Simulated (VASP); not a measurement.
# A VASP study of CuTe (r2SCAN): structure first, properties next, part 4 of 6

Wanted: the relaxed cell of CuTe and its properties. The start is a cell from a database of measured crystal structures.

VASP 6.6.1; r2SCAN, no spin polarisation; plane waves and PAW (Cu, Te).

Still holding for the runs below: This run has no spin polarisation, although Cu can carry a moment.

So far. Step 5 (Band structure (r2SCAN)): There is no gap at this level. Step 6 (Density of states (r2SCAN)): The finer mesh and the other smearing move the Fermi level by -0.03 eV from the 6×5×3 run, a small shift, which tests the Fermi level alone. Of the states within 0.3 eV of the Fermi level, the largest shares in the PAW spheres are Te p 35 % and Cu d 29 %. The rest lies in smaller channels or between the spheres.

### 7. Vibrations at Γ (r2SCAN)

Zone-centre modes test whether the atoms sit at a minimum within this cell. IBRION = 6 takes the force constants from differences of forces between displaced cells, so the forces must be tight.

The input, INCAR:

```
SYSTEM = CuTe
PREC = Accurate
ENCUT = 400
EDIFF = 1E-08
NELM = 100
ISMEAR = 1
SIGMA = 0.2
LREAL = .FALSE.
ALGO = Normal
METAGGA = R2SCAN
LASPH = .TRUE.
NBANDS = 23
LORBIT = 11
LWAVE = .FALSE.
LCHARG = .FALSE.
KPAR = 4
IBRION = 6
NFREE = 2
POTIM = 0.015
ISIF = 2
NSW = 1
```

The input, POSCAR:

```
CuTe
1.0
    3.3546047755      0.0000000000      0.0000000000
    0.0000000000      3.9925687680      0.0000000000
    0.0000000000      0.0000000000      7.1981186555
Cu Te
2 2
Direct
    0.0000000000      0.5000000000      0.4721358908
    0.5000000000      0.0000000000      0.5278641092
    0.0000000000      0.0000000000      0.2423072613
    0.5000000000      0.5000000000      0.7576927387
```

The input, KPOINTS:

```
Automatic mesh
0
Gamma
12 10 6
0 0 0
```

PAW data sets: Cu and Te (PBE family, release 64).

Command:

```
$ mpirun -np 4 vasp_std
```

The log of the run:

```text
[... set-up lines as in an earlier step ...]
 entering main loop
       N       E                     dE             d eps       ncg     rms          rms(c)
DAV:   1     0.160722315864E+03    0.16072E+03   -0.12501E+04  7728   0.139E+03
DAV:   2    -0.636024662301E+02   -0.22432E+03   -0.21452E+03  7735   0.305E+02
DAV:   3    -0.789930325445E+02   -0.15391E+02   -0.14884E+02 10114   0.106E+02
DAV:   4    -0.795559685602E+02   -0.56294E+00   -0.56167E+00  9867   0.183E+01
DAV:   5    -0.795803825101E+02   -0.24414E-01   -0.24411E-01 11766   0.373E+00    0.142E+01
DAV:   6    -0.750762853357E+02    0.45041E+01   -0.35003E+01  9107   0.160E+02    0.113E+01
DAV:   7    -0.727906481216E+02    0.22856E+01   -0.74020E+00  9838   0.822E+01    0.454E+00
DAV:   8    -0.729183207735E+02   -0.12767E+00   -0.17628E+00 12252   0.332E+01    0.296E+00
DAV:   9    -0.728235078578E+02    0.94813E-01   -0.55897E-01 10864   0.216E+01    0.113E+00
DAV:  10    -0.728351497662E+02   -0.11642E-01   -0.60151E-02 10618   0.735E+00    0.757E-01
DAV:  11    -0.728275394060E+02    0.76104E-02   -0.28986E-02  9541   0.547E+00    0.217E-01
DAV:  12    -0.728280080874E+02   -0.46868E-03   -0.41140E-03 12110   0.722E-01    0.135E-01
DAV:  13    -0.728280214001E+02   -0.13313E-04   -0.58830E-05 11340   0.768E-02    0.943E-02
DAV:  14    -0.728280555407E+02   -0.34141E-04   -0.50359E-05  9464   0.214E-01    0.668E-02
DAV:  15    -0.728280182210E+02    0.37320E-04   -0.11097E-04 10140   0.353E-01    0.244E-02
DAV:  16    -0.728280193639E+02   -0.11429E-05   -0.13744E-05  9425   0.236E-02    0.192E-02
DAV:  17    -0.728280183856E+02    0.97826E-06   -0.37302E-07 12191   0.684E-03    0.176E-02
DAV:  18    -0.728280155557E+02    0.28299E-05   -0.89585E-07 12233   0.261E-02    0.594E-03
DAV:  19    -0.728280152578E+02    0.29794E-06   -0.54520E-07 12278   0.657E-03    0.394E-03
DAV:  20    -0.728280152572E+02    0.57571E-09   -0.80775E-09  5159   0.782E-04
   1 F= -.72828015E+02 E0= -.72829479E+02  d E =0.439085E-02
 Found     6 degrees of freedom:
 Finite differences POTIM= 0.01500 DOF=   6
 bond charge predicted
       N       E                     dE             d eps       ncg     rms          rms(c)
DAV:   1    -0.728242551515E+02    0.37601E-02   -0.13228E+00 10866   0.726E+00    0.966E-02
DAV:   2    -0.728279712235E+02   -0.37161E-02   -0.18680E-02 16162   0.166E+00    0.783E-02
DAV:   3    -0.728278980694E+02    0.73154E-04   -0.33593E-04 15289   0.545E-01    0.476E-02
DAV:   4    -0.728278754308E+02    0.22639E-04   -0.42602E-05 16197   0.207E-01    0.355E-02
DAV:   5    -0.728278537154E+02    0.21715E-04   -0.97459E-05 17307   0.308E-01    0.148E-02
DAV:   6    -0.728278526814E+02    0.10341E-05   -0.17020E-05 15752   0.234E-01    0.515E-03
DAV:   7    -0.728278526373E+02    0.44089E-07   -0.24573E-06 16319   0.267E-02    0.320E-03
DAV:   8    -0.728278525012E+02    0.13610E-06   -0.37825E-07 16815   0.148E-02    0.149E-03
DAV:   9    -0.728278526613E+02   -0.16008E-06   -0.12105E-07 16346   0.114E-02    0.494E-04
DAV:  10    -0.728278526320E+02    0.29254E-07   -0.11087E-08  7687   0.504E-03    0.158E-04
DAV:  11    -0.728278526227E+02    0.93082E-08   -0.11628E-08  7248   0.211E-03
   2 F= -.72827853E+02 E0= -.72829313E+02  d E =0.438041E-02
[... from here on, the cycles between the ionic steps are left out ...]
   3 F= -.72827853E+02 E0= -.72829313E+02  d E =0.438041E-02
   4 F= -.72827231E+02 E0= -.72828693E+02  d E =0.438582E-02
   5 F= -.72827231E+02 E0= -.72828693E+02  d E =0.438582E-02
   6 F= -.72827091E+02 E0= -.72828542E+02  d E =0.435351E-02
   7 F= -.72827647E+02 E0= -.72829125E+02  d E =0.443238E-02
   8 F= -.72827754E+02 E0= -.72829218E+02  d E =0.439040E-02
   9 F= -.72827754E+02 E0= -.72829218E+02  d E =0.439040E-02
  10 F= -.72827522E+02 E0= -.72828984E+02  d E =0.438389E-02
  11 F= -.72827522E+02 E0= -.72828984E+02  d E =0.438389E-02
  12 F= -.72825180E+02 E0= -.72826592E+02  d E =0.423792E-02
 Finite differences progress:
  Degree of freedom:   6/  6
  Displacement:        1/  2
  Total:              11/ 12
 bond charge predicted
       N       E                     dE             d eps       ncg     rms          rms(c)
DAV:   1    -0.728266662727E+02   -0.14867E-02   -0.37824E-01  7728   0.307E+00    0.207E-01
DAV:   2    -0.728291437110E+02   -0.24774E-02   -0.17361E-02 10641   0.156E+00    0.106E-01
DAV:   3    -0.728291179727E+02    0.25738E-04   -0.13773E-03 11389   0.117E+00    0.112E-01
DAV:   4    -0.728291336578E+02   -0.15685E-04   -0.15220E-04 12286   0.378E-01    0.856E-02
DAV:   5    -0.728291508131E+02   -0.17155E-04   -0.49409E-05 11508   0.347E-01    0.458E-02
DAV:   6    -0.728291559253E+02   -0.51122E-05   -0.57295E-05  9832   0.517E-01    0.184E-02
DAV:   7    -0.728291526784E+02    0.32468E-05   -0.16646E-05 10683   0.246E-01    0.856E-03
DAV:   8    -0.728291521863E+02    0.49211E-06   -0.33850E-06 12538   0.307E-02    0.500E-03
DAV:   9    -0.728291519837E+02    0.20258E-06   -0.53777E-07 10747   0.430E-02    0.338E-03
DAV:  10    -0.728291519591E+02    0.24644E-07   -0.14297E-07 12144   0.147E-02    0.281E-03
DAV:  11    -0.728291520589E+02   -0.99759E-07   -0.27333E-08  7640   0.444E-03    0.130E-03
DAV:  12    -0.728291520541E+02    0.47658E-08   -0.10107E-08  5421   0.132E-03
  13 F= -.72829152E+02 E0= -.72830657E+02  d E =0.451533E-02
 Finite differences progress:
  Degree of freedom:   6/  6
  Displacement:        2/  2
  Total:              12/ 12
```

Run time: 33 min. Hardware: 4 MPI ranks of Intel Xeon Platinum 8124M at 3.00GHz (Skylake/Cascade Lake), shared host; peak memory 2.6 GiB.

Parts of OUTCAR (step 7):

```text
   k-points           NKPTS =    168   k-points in BZ     NKDIM =    168   number of bands    NBANDS=     23

   NELECT =      34.0000    total number of electrons

 E-fermi :   5.4891

 k-point     1 :       0.0000    0.0000    0.0000
  band No.  band energies     occupation
    ...
     11       2.8211      2.00000
     12       3.2160      2.00000
     13       3.5645      2.00000
     14       3.6913      2.00000
     15       4.6015      2.00000
     16       6.0400     -0.00069
     17       6.2648     -0.00000
     18       7.9223     -0.00000
     19       8.1839     -0.00000
     20       8.8918     -0.00000
    ...

  Total       -0.6578914     -0.1214475      0.1977090      0.0000000      0.0000000      0.0000000
  in kB      -10.9333183     -2.0183034      3.2856728      0.0000000      0.0000000      0.0000000
  external PRESSURE =      -3.2219830 kB  Pullay stress =       0.0000000 kB

 POSITION                                       TOTAL-FORCE (eV/Angst)
 -----------------------------------------------------------------------------------
      0.00000      1.99628      3.39849         0.000000      0.000000     -0.057465
      1.67730      0.00000      3.79963         0.000000      0.000000     -0.023142
      0.00000      0.00000      1.72916         0.000000      0.000000     -0.020159
      1.67730      1.99628      5.45396         0.000000      0.000000      0.100766
 -----------------------------------------------------------------------------------
    total drift:                                0.000000     -0.000000      0.001129

  FREE ENERGIE OF THE ION-ELECTRON SYSTEM (eV)
  ---------------------------------------------------
  free  energy   TOTEN  =       -72.8291520541 eV

  energy  without entropy=      -72.8336673834  energy(sigma->0) =      -72.83065716

 Eigenvectors and eigenvalues of the dynamical matrix
 ----------------------------------------------------

   1 f  =    6.201627 THz    38.965974 2PiTHz  206.864024 cm-1    25.647859 meV
             X         Y         Z           dx          dy          dz
      0.000000  1.996284  3.398490     0.000000   -0.670297   -0.000000
      1.677302  0.000000  3.799628    -0.000000    0.670297   -0.000000
      0.000000  0.000000  1.744156     0.000000    0.225171   -0.000000
      1.677302  1.996284  5.453962    -0.000000   -0.225171    0.000000

   2 f  =    5.753060 THz    36.147544 2PiTHz  191.901435 cm-1    23.792735 meV
             X         Y         Z           dx          dy          dz
      0.000000  1.996284  3.398490    -0.000000   -0.000000    0.583477
      1.677302  0.000000  3.799628     0.000000    0.000000    0.583477
      0.000000  0.000000  1.744156    -0.000000    0.000000   -0.399442
      1.677302  1.996284  5.453962     0.000000    0.000000   -0.399442

   3 f  =    4.799741 THz    30.157660 2PiTHz  160.102116 cm-1    19.850124 meV
             X         Y         Z           dx          dy          dz
      0.000000  1.996284  3.398490    -0.000000    0.587363   -0.000000
      1.677302  0.000000  3.799628    -0.000000    0.587363    0.000000
      0.000000  0.000000  1.744156     0.000000   -0.393707   -0.000000
      1.677302  1.996284  5.453962    -0.000000   -0.393707   -0.000000

   4 f  =    4.436155 THz    27.873185 2PiTHz  147.974209 cm-1    18.346455 meV
             X         Y         Z           dx          dy          dz
      0.000000  1.996284  3.398490     0.000000    0.000000    0.611843
      1.677302  0.000000  3.799628    -0.000000    0.000000   -0.611843
      0.000000  0.000000  1.744156     0.000000   -0.000000   -0.354468
      1.677302  1.996284  5.453962    -0.000000    0.000000    0.354468

   5 f  =    4.221087 THz    26.521871 2PiTHz  140.800304 cm-1    17.457005 meV
             X         Y         Z           dx          dy          dz
      0.000000  1.996284  3.398490     0.000000    0.000000    0.354468
      1.677302  0.000000  3.799628    -0.000000    0.000000   -0.354468
      0.000000  0.000000  1.744156     0.000000   -0.000000    0.611843
      1.677302  1.996284  5.453962    -0.000000    0.000000   -0.611843

   6 f  =    3.448408 THz    21.666987 2PiTHz  115.026513 cm-1    14.261464 meV
             X         Y         Z           dx          dy          dz
      0.000000  1.996284  3.398490    -0.653860    0.000000    0.000000
      1.677302  0.000000  3.799628     0.653860    0.000000   -0.000000
      0.000000  0.000000  1.744156    -0.269198    0.000000   -0.000000
      1.677302  1.996284  5.453962     0.269198   -0.000000   -0.000000

   7 f  =    2.633751 THz    16.548343 2PiTHz   87.852462 cm-1    10.892312 meV
             X         Y         Z           dx          dy          dz
      0.000000  1.996284  3.398490    -0.530510   -0.000000    0.000000
      1.677302  0.000000  3.799628    -0.530510    0.000000   -0.000000
      0.000000  0.000000  1.744156     0.467503   -0.000000   -0.000000
      1.677302  1.996284  5.453962     0.467503    0.000000   -0.000000

   8 f  =    2.515577 THz    15.805835 2PiTHz   83.910609 cm-1    10.403585 meV
             X         Y         Z           dx          dy          dz
      0.000000  1.996284  3.398490    -0.000000    0.225171   -0.000000
      1.677302  0.000000  3.799628    -0.000000   -0.225171   -0.000000
      0.000000  0.000000  1.744156     0.000000    0.670297   -0.000000
      1.677302  1.996284  5.453962     0.000000   -0.670297   -0.000000

   9 f  =    2.206425 THz    13.863375 2PiTHz   73.598402 cm-1     9.125035 meV
             X         Y         Z           dx          dy          dz
      0.000000  1.996284  3.398490    -0.269198   -0.000000   -0.000000
      1.677302  0.000000  3.799628     0.269198    0.000000    0.000000
      0.000000  0.000000  1.744156     0.653860   -0.000000    0.000000
      1.677302  1.996284  5.453962    -0.653860    0.000000    0.000000

  10 f/i=    0.081881 THz     0.514473 2PiTHz    2.731255 cm-1     0.338632 meV
             X         Y         Z           dx          dy          dz
      0.000000  1.996284  3.398490     0.000000   -0.000000   -0.399442
      1.677302  0.000000  3.799628     0.000000   -0.000000   -0.399442
      0.000000  0.000000  1.744156     0.000000   -0.000000   -0.583477
      1.677302  1.996284  5.453962     0.000000   -0.000000   -0.583477

  11 f/i=    0.115354 THz     0.724791 2PiTHz    3.847796 cm-1     0.477066 meV
             X         Y         Z           dx          dy          dz
      0.000000  1.996284  3.398490    -0.000000    0.393707   -0.000000
      1.677302  0.000000  3.799628    -0.000000    0.393707   -0.000000
      0.000000  0.000000  1.744156    -0.000000    0.587363   -0.000000
      1.677302  1.996284  5.453962    -0.000000    0.587363   -0.000000

  12 f/i=    0.285047 THz     1.791004 2PiTHz    9.508148 cm-1     1.178860 meV
             X         Y         Z           dx          dy          dz
      0.000000  1.996284  3.398490    -0.467503   -0.000000   -0.000000
      1.677302  0.000000  3.799628    -0.467503   -0.000000   -0.000000
      0.000000  0.000000  1.744156    -0.530510   -0.000000   -0.000000
      1.677302  1.996284  5.453962    -0.530510   -0.000000   -0.000000

 ELASTIC MODULI CONTR FROM IONIC RELAXATION (kBar)
 Direction    XX          YY          ZZ          XY          YZ          ZX
 --------------------------------------------------------------------------------
 XX        -499.5192   -140.9412   -568.5501      0.0000      0.0000      0.0000
 YY        -140.9412   -310.2200   -423.7392      0.0000     -0.0000     -0.0000
 ZZ        -568.5501   -423.7392   -903.4973      0.0000     -0.0000      0.0000
 XY           0.0000      0.0000      0.0000      0.0000      0.0000      0.0000
 YZ           0.0000     -0.0000     -0.0000      0.0000   -420.4462      0.0000
 ZX           0.0000     -0.0000      0.0000      0.0000      0.0000   -327.0779
 --------------------------------------------------------------------------------

[... 7 parts as in an earlier step ...]

[... 9 further parts left out ...]
```

The last energy, forces, stress and levels in OUTCAR belong to the last displaced cell, not to the cell of POSCAR.

Numbers from this step:

```
bands                     : 23
irreducible k-points      : 168
pressure of the cell      : -0.04210 GPa
largest force of the cell : 0.1309 eV/Å
```

The modes at Γ (shares of kinetic energy by element, %) (negative means imaginary):

```csv
mode,frequency (cm⁻¹),symmetry,Cu %,Te %
1,-9.5,acoustic,44,56
2,-3.8,acoustic,31,69
3,-2.7,acoustic,32,68
4,73.6,Bg,14,86
5,83.9,Bg,10,90
6,87.9,Bu,56,44
7,115.0,Bg,86,14
8,140.8,Ag,25,75
9,148.0,Ag,75,25
10,160.1,Bu,69,31
11,191.9,Bu,68,32
12,206.9,Bg,90,10
```

Displacements in mode 4 (73.6 cm⁻¹), the largest set to 1:
```
Cu1 -0.58  0.00  0.00
Cu2  0.58  0.00  0.00
Te3  1.00  0.00  0.00
Te4 -1.00  0.00  0.00
```

Displacements in mode 7 (115.0 cm⁻¹), the largest set to 1:
```
Cu1 -1.00  0.00  0.00
Cu2  1.00  0.00  0.00
Te3 -0.29  0.00  0.00
Te4  0.29  0.00  0.00
```

The three acoustic modes lie within 9.5 cm⁻¹ of zero, and all others are real. By the characters of their eigenvectors the optical modes sort into (cm⁻¹) Raman active: Bg 74, Bg 84, Bg 115, Ag 141, Ag 148, Bg 207; infrared active: Bu 88, Bu 160, Bu 192. B labels carry no number here, since it depends on the setting of the axes. With a centre of inversion no mode is active in both.

### 8. Volume scan with r2SCAN

An equation of state needs energies on both sides of the minimum, all on one mesh and cutoff.

The input, INCAR:

```
SYSTEM = CuTe
PREC = Accurate
ENCUT = 400
EDIFF = 1E-06
NELM = 100
ISMEAR = 0
SIGMA = 0.05
LREAL = .FALSE.
ALGO = Normal
METAGGA = R2SCAN
LASPH = .TRUE.
NBANDS = 23
LORBIT = 11
LWAVE = .FALSE.
LCHARG = .FALSE.
KPAR = 4
ISIF = 2
```

The input, POSCAR:

```
CuTe
1.0
    3.2861242383      0.0000000000      0.0000000000
    0.0000000000      3.9110649032      0.0000000000
    0.0000000000      0.0000000000      7.0511770438
Cu Te
2 2
Direct
    0.0000000000      0.5000000000      0.4721358908
    0.5000000000      0.0000000000      0.5278641092
    0.0000000000      0.0000000000      0.2423072613
    0.5000000000      0.5000000000      0.7576927387
```

The input, KPOINTS:

```
Automatic mesh
0
Gamma
6 5 3
0 0 0
```

Command:

```
$ mpirun -np 4 vasp_std
```

The log of the run:

```text
[... set-up lines as in an earlier step ...]
 entering main loop
       N       E                     dE             d eps       ncg     rms          rms(c)
DAV:   1     0.163052268263E+03    0.16305E+03   -0.12660E+04  1104   0.143E+03
DAV:   2    -0.633736023581E+02   -0.22643E+03   -0.21614E+03  1104   0.307E+02
DAV:   3    -0.787909389780E+02   -0.15417E+02   -0.14931E+02  1420   0.106E+02
DAV:   4    -0.793573025091E+02   -0.56636E+00   -0.56553E+00  1427   0.186E+01
DAV:   5    -0.793826683783E+02   -0.25366E-01   -0.25363E-01  1653   0.380E+00    0.149E+01
DAV:   6    -0.747463398088E+02    0.46363E+01   -0.33468E+01  1314   0.160E+02    0.113E+01
DAV:   7    -0.726539748439E+02    0.20924E+01   -0.72465E+00  1459   0.839E+01    0.481E+00
DAV:   8    -0.727858693067E+02   -0.13189E+00   -0.15185E+00  1753   0.294E+01    0.295E+00
DAV:   9    -0.726936680776E+02    0.92201E-01   -0.51661E-01  1514   0.217E+01    0.102E+00
DAV:  10    -0.727011268838E+02   -0.74588E-02   -0.48566E-02  1638   0.638E+00    0.620E-01
DAV:  11    -0.726973466969E+02    0.37802E-02   -0.17066E-02  1400   0.408E+00    0.245E-01
DAV:  12    -0.726976322611E+02   -0.28556E-03   -0.22991E-03  1726   0.906E-01    0.126E-01
DAV:  13    -0.726976178570E+02    0.14404E-04   -0.94976E-05  1753   0.140E-01    0.740E-02
DAV:  14    -0.726976334371E+02   -0.15580E-04   -0.20096E-05  1485   0.621E-02    0.560E-02
DAV:  15    -0.726975713339E+02    0.62103E-04   -0.18168E-04  1451   0.444E-01    0.166E-02
DAV:  16    -0.726975748290E+02   -0.34951E-05   -0.28229E-05  1267   0.306E-02    0.181E-02
DAV:  17    -0.726975745645E+02    0.26451E-06   -0.38888E-07   734   0.849E-03
   1 F= -.72697575E+02 E0= -.72696814E+02  d E =-.152177E-02
```

Wall time 32 s (4 MPI ranks); peak memory 0.75 GiB; 2 min of CPU time.

From OUTCAR (step 8):

```text
   ENCUT  =  400.0 eV  29.40 Ry    5.42 a.u.   5.36  6.38 11.50*2*pi/ulx,y,z

   NELECT =      34.0000    total number of electrons

 E-fermi :   6.2258

 k-point     1 :       0.0000    0.0000    0.0000
  band No.  band energies     occupation
    ...
     11       3.2907      2.00000
     12       3.7406      2.00000
     13       4.1075      2.00000
     14       4.2644      2.00000
     15       5.3078      2.00000
     16       6.8741      0.00000
     17       7.0337      0.00000
     18       8.9094      0.00000
     19       9.1219      0.00000
     20       9.6689      0.00000
    ...

  Total        2.4182403      2.7310263      3.0208007      0.0000000      0.0000000      0.0000000
  in kB       42.7532777     48.2831769     53.4062433      0.0000000      0.0000000      0.0000000
  external PRESSURE =      48.1475660 kB  Pullay stress =       0.0000000 kB

 POSITION                                       TOTAL-FORCE (eV/Angst)
 -----------------------------------------------------------------------------------
      0.00000      1.95553      3.32911         0.000000      0.000000     -0.089805
      1.64306      0.00000      3.72206         0.000000      0.000000      0.089805
      0.00000      0.00000      1.70855         0.000000      0.000000     -0.743501
      1.64306      1.95553      5.34263         0.000000      0.000000      0.743501
 -----------------------------------------------------------------------------------
    total drift:                                0.000000      0.000000      0.000000

  FREE ENERGIE OF THE ION-ELECTRON SYSTEM (eV)
  ---------------------------------------------------
  free  energy   TOTEN  =       -72.6975745645 eV

  energy  without entropy=      -72.6960527905  energy(sigma->0) =      -72.69681368

[... 5 parts as in an earlier step ...]

[... 11 further parts left out ...]
```

The scan keeps the cell's shape and the fractional positions fixed.

This step gave:

```
irreducible k-points    : 24
free energy (TOTEN)     : -72.6976 eV
energy at zero smearing : -72.6968 eV
Fermi energy            : 6.226 eV
pressure                : 4.815 GPa
```

Force by atom:

```csv
atom,x (eV/Å),y (eV/Å),z (eV/Å),size
Cu1,0.000,0.000,-0.090,0.090
Cu2,0.000,0.000,0.090,0.090
Te3,0.000,0.000,-0.744,0.744
Te4,0.000,0.000,0.744,0.744
```

The pressure here is 4.81 GPa.

[end of part 4 of 6]

[Lines on the potential files, build, host, timing and source positions are cut from VASP's logs without a mark.]

[Logs are printed without paths, hosts, clocks, repeated set-up lines and the standing remarks that a program may print on its own settings, such as how far it seeks lower states.]

[Hosts, paths, dates, database ids (printed as entryN), source tags and the programs' standing remarks are cut or masked in the printed files.]

[A measured line is paired with the nearest computed mode of its activity, which favours agreement.]

[In band tables of VASP the shares of atoms and orbitals are scaled to a sum of 1 inside the atoms' spheres.]
